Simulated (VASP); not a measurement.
# LiMg (R-3m) in VASP: notebook, part 2 of 2

VASP 6.6.1.

**3. Relaxation of shape and atoms at fixed volume, PBEsol**

This run uses another cell than the first one, of 18.92 Å³/atom.

The input, INCAR:

```
SYSTEM = LiMg
ALGO = Normal
EDIFF = 1E-7
EDIFFG = -0.01
ENCUT = 600
GGA = PS
IBRION = 2
ISIF = 4
ISMEAR = -1
LASPH = .TRUE.
LCHARG = .FALSE.
LREAL = .FALSE.
LWAVE = .FALSE.
NELM = 80
NSW = 50
PREC = Accurate
SIGMA = 0.05
```

The input, KPOINTS:

```
k-points
0
G
  14 14 14
  0 0 0
```

The input, POSCAR:

```
LiMg
1.0
    1.4924061915      0.8616411164      4.9057018638
   -1.4924061915      0.8616411164      4.9057018638
    0.0000000000     -1.7232822328      4.9057018638
Li Mg
1 1
Direct
    0.0000000000      0.0000000000      0.0000000000
    0.5000000000      0.5000000000      0.5000000000
```

Potentials or basis: VASP PAW PBE potentials, release 64 (Li_sv, Mg).

Run with:

```bash
$ cat potpaw_PBE.64/Li_sv/POTCAR potpaw_PBE.64/Mg/POTCAR > POTCAR
$ mpirun -np 1 vasp_std > vasp.out
```

OUTCAR:

```text
SYSTEM = LiMg
   EDIFF = 1E-7
   EDIFFG = -0.01
   ENCUT = 600
   GGA = PS
   IBRION = 2
   ISIF = 4
   ISMEAR = -1
   LASPH = .TRUE.
   LREAL = .FALSE.
   NELM = 80
   NSW = 50
   PREC = Accurate

 ion  position               nearest neighbor table
   1  0.000  0.000  0.000-   2 3.00   2 3.00   2 3.00   2 3.00   2 3.00   2 3.00
   2  0.500  0.500  0.500-   1 3.00   1 3.00   1 3.00   1 3.00   1 3.00   1 3.00

  LATTYP: Found a trigonal (rhomboedric) cell.
 ALAT       =     5.1995781012
 COS(alpha) =     0.8352338978

  Lattice vectors:

 A1 = (   1.4924061915,   0.8616411164,   4.9057018638)
 A2 = (  -1.4924061915,   0.8616411164,   4.9057018638)
 A3 = (   0.0000000000,  -1.7232822328,   4.9057018638)

Analysis of symmetry for initial positions (statically):
=====================================================================
 Subroutine PRICEL returns:
 Original cell was already a primitive cell.

 Routine SETGRP: Setting up the symmetry group for a
 trigonal (rhombohedral) supercell.

 Subroutine GETGRP returns: Found 12 space group operations
 (whereof 12 operations were pure point group operations)
 out of a pool of 12 trial point group operations.

[... 168 lines left out ...]
  Direction    XX          YY          ZZ          XY          YZ          ZX
  --------------------------------------------------------------------------------------
  -------------------------------------------------------------------------------------
  Total        0.7644119      0.7644119      0.5754580      0.0000000      0.0000000      0.0000000
  in kB       32.3572934     32.3572934     24.3589399      0.0000000      0.0000000      0.0000000
  external PRESSURE =      29.6911756 kB  Pullay stress =       0.0000000 kB
[... 59 lines left out ...]
--------------------------------------- Ionic step        3  -------------------------------------------

 number of electron       5.0000003 magnetization

 Free energy of the ion-electron system (eV)
  ---------------------------------------------------
  ext. energy  EPLUGINS =         0.00000000
  ---------------------------------------------------
  free energy    TOTEN  =        -3.72616625 eV

  energy without entropy =       -3.71973816  energy(sigma->0) =       -3.72295220

 E-fermi :   2.1539     XC(G=0):  -8.2296

 val. band max:        2.1486214506   @ k =  -0.1429  -0.2143   0.0714
 cond. band min:       2.1821774249   @ k =   0.3571   0.3571  -0.0000
 fundamental gap:      0.0335559743
 Fermi energy:         2.1539035938

 k-point     1 :       0.0000    0.0000    0.0000
  band No.  band energies     occupation
      1     -43.4225      2.00000
      2      -3.9286      2.00000
      3       1.1755      2.00000
      4       3.4636      0.00000
      5      15.5287      0.00000
      6      15.5287      0.00000
[... 199 lines left out ...]
 k-point    24 :       0.2857    0.1429    0.0000
  band No.  band energies     occupation
      1     -43.4144      2.00000
      2      -2.5740      2.00000
      3       1.7226      1.99964
      4       5.1379      0.00000
      5       8.9981      0.00000
      6      10.4218      0.00000

 [... further k-points ...]
[... 5 lines left out ...]
  --------------------------------------------------------------------------------------
  -------------------------------------------------------------------------------------
  Total        0.6892292      0.6892292      0.6848282      0.0000000      0.0000000      0.0000000
  in kB       29.1748319     29.1748319     28.9885424      0.0000000      0.0000000      0.0000000
  external PRESSURE =      29.1127354 kB  Pullay stress =       0.0000000 kB
[... 17 lines left out ...]
  FREE ENERGIE OF THE ION-ELECTRON SYSTEM (eV)
  ---------------------------------------------------
  free  energy   TOTEN  =        -3.7261662451 eV

  energy  without entropy=       -3.7197381647  energy(sigma->0) =       -3.72295220

 reached required accuracy - stopping structural energy minimisation
```

OSZICAR:

```text
N       E                     dE             d eps       ncg     rms          rms(c)
DAV:   1     0.197707073726E+01    0.19771E+01   -0.14508E+03  3456   0.683E+02
DAV:   2    -0.353464468334E+01   -0.55117E+01   -0.53261E+01  4806   0.761E+01
DAV:   3    -0.379855744120E+01   -0.26391E+00   -0.26261E+00  4794   0.132E+01
[... 17 lines left out ...]
       N       E                     dE             d eps       ncg     rms          rms(c)
DAV:   1    -0.372618772778E+01   -0.26271E-03   -0.21805E-02  4152   0.193E+00    0.108E-01
DAV:   2    -0.372615987636E+01    0.27851E-04   -0.26688E-04  4326   0.135E-01    0.649E-02
DAV:   3    -0.372616576300E+01   -0.58866E-05   -0.11682E-04  4608   0.494E-02    0.126E-02
DAV:   4    -0.372616619839E+01   -0.43539E-06   -0.76065E-06  4176   0.170E-02    0.131E-03
DAV:   5    -0.372616624506E+01   -0.46673E-07   -0.10930E-07  4170   0.292E-03
   3 F= -.37261662E+01 E0= -.37229522E+01  d E =-.694784E-03
```

CONTCAR:

```text
LiMg
   1.00000000000000
     1.4978555943160479    0.8647873305825114    4.8700715717507137
    -1.4978555943160479    0.8647873305825114    4.8700715717507137
     0.0000000000000000   -1.7295746611650229    4.8700715717507137
  Li              Mg
     1     1
Direct
     0.0000000000000000    0.0000000000000000    0.0000000000000000
     0.5000000000000000    0.5000000000000000    0.5000000000000000

  0.00000000E+00  0.00000000E+00  0.00000000E+00
  0.00000000E+00  0.00000000E+00  0.00000000E+00
```

Wall time 6.2 min (1 thread of Intel Xeon 8259CL, shared host); peak memory 0.34 GiB.

What came out:

- Free energy: -3.7262 eV
- Energy gained by relaxing: 0.3 meV/atom
- Ionic steps: 3
- Pressure after relaxing: 2.9 GPa
- Band gap on the k mesh: zero (an odd number of electrons rules out a gap without spin polarisation)

The path:
```
step  energy change (eV)  largest force (eV/Å)  pressure (GPa)  volume (Å³)
   1              0.0000                0.0000            2.97        37.85
   2             -0.0005                0.0000            2.94        37.85
   3             -0.0007                0.0000            2.91        37.85
```

Final structure:
```cif
data_structure
_symmetry_space_group_name_H-M 'P 1'
_symmetry_Int_Tables_number 1
_cell_length_a 5.1681
_cell_length_b 5.1681
_cell_length_c 5.1681
_cell_angle_alpha 33.695
_cell_angle_beta 33.695
_cell_angle_gamma 33.695
_cell_volume 37.85
loop_
_atom_site_label
_atom_site_type_symbol
_atom_site_fract_x
_atom_site_fract_y
_atom_site_fract_z
_atom_site_occupancy
Li1 Li 0.00000 0.00000 0.00000 1
Mg1 Mg 0.50000 0.50000 0.50000 1
```

Caveat: the cutoff is under 1.25 times the usual one of these potentials, so pressure, stress and relaxed cells hold a basis-set (Pulay) error; the PAW data sets were made with another functional, which shifts forces and pressure a little.

**4. Relaxation of shape and atoms at fixed volume, PBEsol**

This run uses another cell than the first one, of 21.03 Å³/atom.

The input, INCAR:

```
ALGO = Normal ; EDIFF = 1E-6
EDIFFG = -0.01 ; ENCUT = 600
GGA = PS ; IBRION = 2
ISIF = 4 ; ISMEAR = -1
LASPH = True ; LCHARG = False
LREAL = False ; LWAVE = False
NELM = 100 ; NSW = 50
PREC = Accurate ; SIGMA = 0.05
```

The input, KPOINTS:

```
k-points
0
Gamma
  14 14 14
```

The input, POSCAR:

```
LiMg
1.0
    1.5457510101      0.8924397618      5.0810520986
   -1.5457510101      0.8924397618      5.0810520986
    0.0000000000     -1.7848795236      5.0810520986
Li Mg
1 1
Direct
    0.0000000000      0.0000000000      0.0000000000
    0.5000000000      0.5000000000      0.5000000000
```

Run with:

```bash
$ cat potpaw_PBE.64/Li_sv/POTCAR potpaw_PBE.64/Mg/POTCAR > POTCAR
$ mpirun -np 1 vasp_std > vasp.out
```

It took 3.8 min on 1 thread of Intel Xeon Platinum 8259CL at 2.50GHz (Skylake/Cascade Lake), shared host; peak memory 0.39 GiB.

The run converged. Its results:

```yaml
Free_energy: -3.7601 eV
Pressure_after_relaxing: -0.2 GPa
Band_gap_on_the_k_mesh: zero (an odd number of electrons rules out a gap without spin polarisation)
```

Final structure:
```
CELL_PARAMETERS angstrom
1.54575 0.89244 5.08105
-1.54575 0.89244 5.08105
0.00000 -1.78488 5.08105
ATOMIC_POSITIONS crystal
Li 0.00000 0.00000 0.00000
Mg 0.50000 0.50000 0.50000
```

Levels at points of the mesh, in eV from the Fermi level:
```csv
k point,band 1,band 2,band 3,band 4,band 5,band 6
"(0.00, 0.00, 0.00)",-45.78,-5.79,-0.95,1.03,12.55,12.55
"(0.50, 0.00, 0.00)",-45.77,-1.00,-0.78,2.42,3.63,5.93
"(0.50, 0.50, 0.00)",-45.77,-1.02,0.17,0.78,3.04,7.79
"(0.50, 0.50, 0.50)",-45.78,-5.32,-3.04,5.69,7.32,11.76
```

Caveat: the cutoff is under 1.25 times the usual one of these potentials, so pressure, stress and relaxed cells hold a basis-set (Pulay) error; the relaxation stopped at its first step, so nothing moved; the PAW data sets were made with another functional, which shifts forces and pressure a little.

**5. Overview**

| cell | gap on the mesh (eV) | pressure (GPa) |
| --- | --- | --- |
| relaxed from a = 4.412 Å, angles 33.4°, 2 atoms | none | 42.9 |
| relaxed from a = 5.200 Å, angles 33.4°, 2 atoms | none | 2.9 |
| relaxed from a = 5.385 Å, angles 33.4°, 2 atoms | none | -0.2 |

Alike in all rows: task relaxation of shape and atoms at fixed volume; level PBEsol; potentials or basis VASP PAW PBE potentials, release 64 (Li_sv, Mg); no spin polarisation; k mesh 14 × 14 × 14; cutoff (eV) 600; smearing fermi-dirac 0.05 eV.

Caveats: the cutoff is under 1.25 times the usual one of these potentials, so pressure, stress and relaxed cells hold a basis-set (Pulay) error; the PAW data sets were made with another functional, which shifts forces and pressure a little; the relaxation stopped at its first step, so nothing moved (at least some runs).

Absolute energies hang on the potentials; compare differences alone.
